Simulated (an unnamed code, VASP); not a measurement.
# BP in two plane-wave programs

One calculation is typed for both programs; each brings its own data sets. How far apart do they land? The cell is taken from a series of runs on this material, whose earlier steps may have relaxed, scaled, displaced or heated it; both programs get it as it stands.

Main program and level: unnamed code; plane waves, with VASP 6.6.1 beside it; PBE.

### Step 1. Set-up

The structure is cubic, space group F-43m (No. 216). Conventional cell: a = 4.571 Å, b = 4.571 Å, c = 4.571 Å, α = 90.00°, β = 90.00°, γ = 90.00°. B has 4 P at 1.98 Å nearest. Nearest to P lie 4 B at 1.98 Å. Farther neighbours are not listed.

As a file:

```cif
data_structure
_symmetry_space_group_name_H-M 'P 1'
_symmetry_Int_Tables_number 1
_cell_length_a 3.2322
_cell_length_b 3.2322
_cell_length_c 3.2322
_cell_angle_alpha 60.000
_cell_angle_beta 60.000
_cell_angle_gamma 60.000
_cell_volume 23.88
loop_
_atom_site_label
_atom_site_type_symbol
_atom_site_fract_x
_atom_site_fract_y
_atom_site_fract_z
_atom_site_occupancy
B1 B 0.00000 0.00000 0.00000 1
P2 P 0.25000 0.25000 0.25000 1
```

### Step 2. The unnamed code: zone-centre phonons, PBE

The unnamed code runs on its default PAW (the set named soft_2) files.

Second derivatives magnify differences that forces hide, and they need a tight electronic threshold.

File input.yaml:

```yaml
crystal:
  lattice:
    - [0.0, 2.2854998608, 2.2854998608]
    - [2.2854998608, 0.0, 2.2854998608]
    - [2.2854998608, 2.2854998608, 0.0]
  atoms:
    - { symbol: B, position: [0.0, 0.0, 0.0] }
    - { symbol: P, position: [0.25, 0.25, 0.25] }
kpoints:
  mp_grid: { grid: [12, 12, 12] }
hamiltonian:
  xc: pbe
scf:
  occupations: { method: fixed }
output:
  eigenvalues: true
phonons:
  method: dfpt
  dielectric: true
  rigid_motions: translations
  qmesh: [4, 4, 4]
  temperatures: { t_max: 1000, t_step: 50 }
  qpath:
    path:
      - [[0.0, 0.0, 0.0], [-0.5, -0.5, 0.0], [-0.375, -0.375, 0.25]]
      - [[-0.375, 0.0, 0.375], [0.0, 0.0, 0.0], [0.0, 0.0, 0.5], [-0.5, -0.25, 0.25], [-0.5, -0.5, 0.0]]
    npoints: 10
```

The run is started by

```sh
> dft run input.yaml --threads 2 --pin off --max-ram 5120MiB --backend cpu --events-out ev --progress --plain --runs-dir out
```

Numbers of over 12 decimals in the logs are rounded to 6 here.

The program printed:

```text
Warning: phonons: the dynamical matrix that this run interpolates holds no multipole term above the dipole-dipole one, and a site of this crystal is no centre of inversion, so its interpolated transverse optical and acoustic branches and sound speeds can stay off near Gamma, and the density of states and the thermodynamics with them. What a run solves at a wave vector of phonons.qpoints, Gamma apart, where the deck admits one, is free of this, and under fd what a larger phonons.supercell samples
Engine: dft, x86_64-unknown-linux-gnu
Pseudopotentials: kind: paw
Pseudopotential: B, paw, valence charge 3, recommended cutoff 420 eV (normal), B.paw
Pseudopotential: P, paw, valence charge 5, recommended cutoff 420 eV (normal), P.paw
Functional definition: PBE
  parameter kappa = 0.804
  parameter beta = 0.066725
  exchange = pbe_x(kappa = kappa, mu = beta*pi^2/3)
  correlation = pbe_c(beta = beta)
Crystal: 2 atoms, lattice volume = 23.877 Å³
Basis set: ecut = 420 eV, 459 PW (Γ), exchange–correlation on 48×48×48 points (8 copies of the dense FFT grid, shifted against one another)
Bands: 8, of which v1, the nominal top of the filled ones, is band 4 counted from 1 (3 counted from 0)
Symmetry: 24 space group operations
k-points: 280 of 1728 (irreducible under 4 space group operations, time reversal used)
Non-local potential: B, projectors of the file, l = 0: 2, l = 1: 2, l = 2: 1
Non-local potential: P, projectors of the file, l = 0: 2, l = 1: 2, l = 2: 2
PAW form: soft (Blöchl's): semilocal exchange-correlation on the pseudo side does not see the compensation charge
PAW one-centre angular grid: B, 110 points (default); XC on 64 Gauss nodes
PAW one-centre angular grid: P, 110 points (default); XC on 64 Gauss nodes
Initial density: superposition of atomic densities (neutral atoms: chi_scale 0, normalization atom), corrected by the library's trained network
Initial wavefunctions: pseudopotential atomic-orbital guess
Functional: x = pbe(κ = 0.804, μ = 0.219515), c = pbe(β = 0.066725)
SCF iter   1: F=—  HF=-912.444603 eV  |F-HF|=—  |Δ(HF+E_count)|=         —  Δρ=1.57e-3  dr2=5.58e-4  ethr=1.77e-3  ⟨swp⟩=5.1  Hψ=16443  notcnv=0  defer=535
preconditioner: auto → none  [insulator: Δε(μ)=1.266 eV  Ē_g=12.635 eV  n_scr=0 (ndim 8)  ℏωp=21.5 eV  f_vac=0.000  ε∞_Penn≈3.9]
SCF iter   2: F=—  HF=-912.444689 eV  |F-HF|=—  |Δ(HF+E_count)|=   8.64e-5  Δρ=8.94e-4  dr2=1.96e-4  ethr=6.97e-6  ⟨swp⟩=2.4  Hψ=6187  notcnv=0  defer=550
SCF iter   3: F=—  HF=-912.444646 eV  |F-HF|=—  |Δ(HF+E_count)|=   4.26e-5  Δρ=4.07e-4  dr2=1.96e-5  ethr=2.45e-6  ⟨swp⟩=2.0  Hψ=3152  notcnv=0  defer=531
SCF iter   4: F=—  HF=-912.444667 eV  |F-HF|=—  |Δ(HF+E_count)|=   2.05e-5  Δρ=1.47e-4  dr2=6.68e-6  ethr=2.45e-7  ⟨swp⟩=2.0  Hψ=3376  notcnv=0  defer=516
SCF iter   5: F=—  HF=-912.444665 eV  |F-HF|=—  |Δ(HF+E_count)|=   1.93e-6  Δρ=4.88e-5  dr2=7.40e-7  ethr=8.35e-8  ⟨swp⟩=2.0  Hψ=3026  notcnv=0  defer=470
SCF iter   6: F=—  HF=-912.444665 eV  |F-HF|=—  |Δ(HF+E_count)|=   3.34e-7  Δρ=1.44e-5  dr2=6.48e-8  ethr=9.25e-9  ⟨swp⟩=2.0  Hψ=3276  notcnv=0  defer=458
SCF iter   7: F=—  HF=-912.444665 eV  |F-HF|=—  |Δ(HF+E_count)|=   1.97e-8  Δρ=2.27e-6  dr2=1.61e-9  ethr=8.10e-10  ⟨swp⟩=2.0  Hψ=3282  notcnv=0  defer=458
SCF iter   8: F=-912.444665 eV  HF=-912.444665 eV  |F-HF|=3.30e-12  |Δ(HF+E_count)|=  5.04e-10  Δρ=1.24e-7  dr2=4.49e-12  ethr=1.25e-12  ⟨swp⟩=9.1  Hψ=17322  notcnv=0
SCF 1 converged in 8 iterations: F = -912.444665 eV  dr2 = 4.49e-12
  greatest PAW one-centre occupation: 0.773 electrons in one spin orbital (limit 2), on the P atom at site 1 (counted from 0), in its partial waves of l = 0
NSCF: frozen V_eff on 1 k-points
DFPT response loops at Γ: preconditioner auto → none (the input reference at scf.mixing.eps_inf says where Resta's filter doesn't serve); β = 0.50; Broyden in place of MSR1
── the response to a field inside a basis, on 12×12×12 k-points: an SCF that follows is theirs, and a resumed run solves both again ──
Bands: 5, of which v1, the nominal top of the filled ones, is band 4 counted from 1 (3 counted from 0)
k-points: 182 of 1728 (irreducible under 6 space group operations, time reversal used)
Initial density: handed on by an earlier stage of this run
Initial wavefunctions: pseudopotential atomic-orbital guess (no wavefunctions were taken with the density)
Eigensolver: Dense (182 Hₖ)
SCF iter   1: F=—  HF=-912.445060 eV  |F-HF|=—  |Δ(HF+E_count)|=         —  Δρ=1.43e-4  dr2=6.40e-7  ethr=1.00e-1
preconditioner: auto → none  [insulator: Δε(μ)=1.435 eV  Ē_g=9.793 eV  n_scr=0 (ndim 8)  ℏωp=21.5 eV  f_vac=0.000  ε∞_Penn≈5.8]
SCF iter   2: F=—  HF=-912.445062 eV  |F-HF|=—  |Δ(HF+E_count)|=   1.95e-6  Δρ=7.42e-5  dr2=1.81e-7  ethr=8.00e-9
SCF iter   3: F=-912.445063 eV  HF=-912.445063 eV  |F-HF|=2.08e-8  |Δ(HF+E_count)|=   7.13e-7  Δρ=1.19e-5  dr2=3.46e-8  ethr=2.26e-9
SCF 1 converged in 3 iterations: F = -912.445063 eV  dr2 = 3.46e-8
DFPT response loops at Γ: mixed as the last ones told, above
NSCF: frozen V_eff on 72 k-points
NSCF: frozen V_eff on 1872 k-points
DFPT response loops at q = (0, 0, 0.25) (fractional): mixed as the last ones told, above
NSCF: frozen V_eff on 952 k-points
[...]
Internal energy: -912.444665 eV  (E = F + TS)
E sigma→0 (E₀):  -912.444665 eV
Fermi energy:    8.969675 eV
--- Per-component energies (eV) ---
  E_band       = 20.496809
  E_kinetic    = 120.622406
  E_local      = -69.450909  (includes V_loc(G=0)·N_el)
  E_nonlocal   = 44.891184
  E_hartree    = 17.327047
  E_xc         = -94.496050
  E_vxc        = -100.058865  (∫ρ·V_xc dr)
  E_paw        = -647.907893  (= ΣΔE_a)
  E_vpaw       = -10.161097  (= ΣTr[D̂ρ^β])
  E_aug_tail   = 0.000000  (compensation charges beyond the density's cutoff)
  E_ewald      = -283.430450
  E_smearing   = -0.000000  (= −TS)
  E_closure    = 0.000000  (closes the sum)
  Σ components = -912.444665   (vs F -912.444665, Δ=0.00e0)
--- Band table (eV; the first three rows and the last of 280) ---
  k-point 0: bands = ["-6.2945", "8.9697", "8.9697", "8.9697", "12.3425", "12.3425", "12.3425", "16.0127"]
  k-point 1: bands = ["-6.1716", "8.0213", "8.7604", "8.7604", "12.6311", "12.6311", "12.6769", "16.3958"]
  k-point 2: bands = ["-5.8061", "6.1713", "8.3175", "8.3175", "12.9077", "13.2290", "13.2290", "17.3603"]
  k-point 279: bands = ["-1.2983", "1.0025", "3.4231", "3.6278", "14.3002", "15.6806", "16.0750", "16.2852"]
--- Phonons (Γ-DFPT): 2 representative perturbations + reference, on 280 of 1728 k-points (Σ response iterations 6) ---
  k mesh reduced under 4 symmetry operations, with k and −k counted as one. Each operation leaves every solved perturbation unchanged. A smaller set is not considered because the run solves the response to a homogeneous field
  ASR residual: 4.488e-5 → 0.000e0 eV/Å²; symmetrization residual: 2.913e-7 eV/Å²
  ASR residual per site (eV/Å²): 2.76e-5 4.49e-5
  Γ frequencies (cm⁻¹): 0.00 0.00 0.00 787.68 787.68 787.68
  ε∞ (high-frequency dielectric tensor):
        9.166426    -0.000000    -0.000000
       -0.000000     9.166426     0.000000
       -0.000000     0.000000     9.166426
  ε⁰ (static dielectric tensor: ions relaxed, cell fixed):
        9.248005    -0.000000    -0.000000
       -0.000000     9.248005     0.000000
       -0.000000     0.000000     9.248005
  ε⁰ − ε∞ (ionic part):
        0.081579     0.000000    -0.000000
        0.000000     0.081579     0.000000
       -0.000000     0.000000     0.081579
  softest optical mode at Γ: 787.68 cm⁻¹; the repairs (sum rule, projections) moved no ω² at Γ by more than (0.86 cm⁻¹)²
  Born effective charges Z* (e; rows j = field, columns β = displacement):
    site 0:
        -0.44363    0.00000    0.00000
        -0.00000   -0.44363    0.00000
        -0.00000   -0.00000   -0.44363
    site 1:
         0.44363   -0.00000   -0.00000
         0.00000    0.44363   -0.00000
         0.00000    0.00000    0.44363
  Z* charge neutrality: 3.198e-5 e pre-enforcement
  solved inside a basis spanned on kpoints, on 12×12×12 k-points, its susceptibility summed on 16×16×16: ε∞ is read to err by 2.6e-2, Z* by 5.4e-3 e (field_mesh: kpoints solves on kpoints); Z* is corrected for what the basis lacks
  optical modes at Γ without the LO–TO term, one row a degenerate level:
      ω (cm⁻¹)  modes    IR ((D/Å)²/amu)
        787.68      3             1.6999
  optical modes at Γ + LO–TO along q̂ = [1.0000, 0.0000, 0.0000]:
      ω (cm⁻¹)  modes    IR ((D/Å)²/amu)
        787.68      2             1.1332
        791.18      1             0.5666
  optical modes at Γ + LO–TO along q̂ = [0.0000, 1.0000, 0.0000]:
      ω (cm⁻¹)  modes    IR ((D/Å)²/amu)
        787.68      2             1.1332
        791.18      1             0.5666
  optical modes at Γ + LO–TO along q̂ = [0.0000, 0.0000, 1.0000]:
      ω (cm⁻¹)  modes    IR ((D/Å)²/amu)
        787.68      2             1.1332
        791.18      1             0.5666
--- Phonons (arbitrary-q DFPT): 8 irreducible q on the 4×4×4 mesh ---
  q = [0.0000, 0.0000, 0.0000] (star 1, of the zone-centre solve; hermiticity 3.19e-8, symmetrization 9.82e-16): 0.00 0.00 0.00 787.68 787.68 787.68
  q = [0.0000, 0.0000, 0.2500] (star 8, 2 solved perturbations on 936 of 1728 k-point pairs; hermiticity 2.41e-8, symmetrization 4.49e-15): 177.63 177.63 337.74 758.35 758.35 773.60
  q = [0.0000, 0.0000, -0.5000] (star 4, 2 solved perturbations on 476 of 1728 k-point pairs; hermiticity 1.14e-8, symmetrization 1.70e-15): 225.17 225.17 497.49 739.40 743.80 743.80
  q = [0.0000, 0.2500, 0.2500] (star 6, 4 solved perturbations in 1608 linear systems a pass and spin channel, the states on 510 of 1728 k-point pairs; hermiticity 2.41e-8, symmetrization 2.75e-15): 237.24 237.24 355.23 726.52 726.52 786.68
  q = [0.0000, 0.2500, -0.5000] (star 24, 4 solved perturbations in 5328 linear systems a pass and spin channel, the states on 1728 of 1728 k-point pairs; hermiticity 1.97e-8, symmetrization 1.96e-15): 283.93 359.54 449.71 680.01 705.15 762.90
  q = [0.0000, 0.2500, -0.2500] (star 12, 4 solved perturbations in 2892 linear systems a pass and spin channel, the states on 936 of 1728 k-point pairs; hermiticity 2.79e-8, symmetrization 2.12e-15): 261.40 348.23 404.63 693.65 718.86 763.73
  q = [0.0000, -0.5000, -0.5000] (star 3, 4 solved perturbations in 886 linear systems a pass and spin channel, the states on 280 of 1728 k-point pairs; hermiticity 2.50e-8, symmetrization 1.23e-15): 313.87 313.87 517.82 685.50 685.50 768.84
  q = [0.2500, -0.5000, -0.2500] (star 6, 4 solved perturbations in 1544 linear systems a pass and spin channel, the states on 510 of 1728 k-point pairs; hermiticity 2.10e-8, symmetrization 2.51e-15): 364.70 410.46 428.38 648.66 684.60 754.78
  sum rule: each row above includes the acoustic sum rule's correction from the zone centre's row sums; it moved no ω² by more than (0.83 cm⁻¹)²
  mesh force constants: q→R imaginary residual 1.23e-18; ASR residual 4.488e-5 → 0.000e0 eV/Å²; symmetrization residual 1.421e-14 eV/Å²
  interpolated dispersion: 63 rows × 6 modes
  density of states and harmonic sums: on the 24×24×24 q-mesh, interpolated from the force constants of a 4×4×4 supercell (with the dipole–dipole term)
  largest difference from the sums on the solved wave vectors: F 7.83e-3 eV, S 1.18e-5 and C_V 4.02e-6 eV/K
  zero-point energy: 0.196920 eV/cell   skipped modes (ω ≤ 0): 3   left out of the sums: 3.62e-5 of the cell's modes: C_V's classical limit lies that fraction below 3 k_B per atom; for a crystal, a wire or a layer, F and S can be off by more, and a phonons.interpolated_qmesh denser along its periods is the remedy for the sampling
[key lines of the parts left out:]
SCF converged after 8 iterations
Free energy (F): -912.444665 eV
```

The job ended after 65 s (2 threads of Intel Xeon 6975P-C (Granite Rapids), shared host).

In the SCF lines HF is the Harris–Foulkes energy and dr2 the Hartree energy of the density residual, in eV; the loop may stop once dr2 is under the threshold and the program's other checks hold. Hψ counts applications of the Hamiltonian.

[end of part 1 of 2]

[Lines on the potential files, build, host, timing and source positions are cut from VASP's logs without a mark.]

[Logs are printed without paths, hosts, clocks, repeated set-up lines and the standing remarks that a program may print on its own settings, such as how far it seeks lower states.]

[Hosts, paths, dates, database ids (printed as entryN), source tags and the programs' standing remarks are cut or masked in the printed files.]

[VASP runs that did not converge can be left out without a line of their own.]
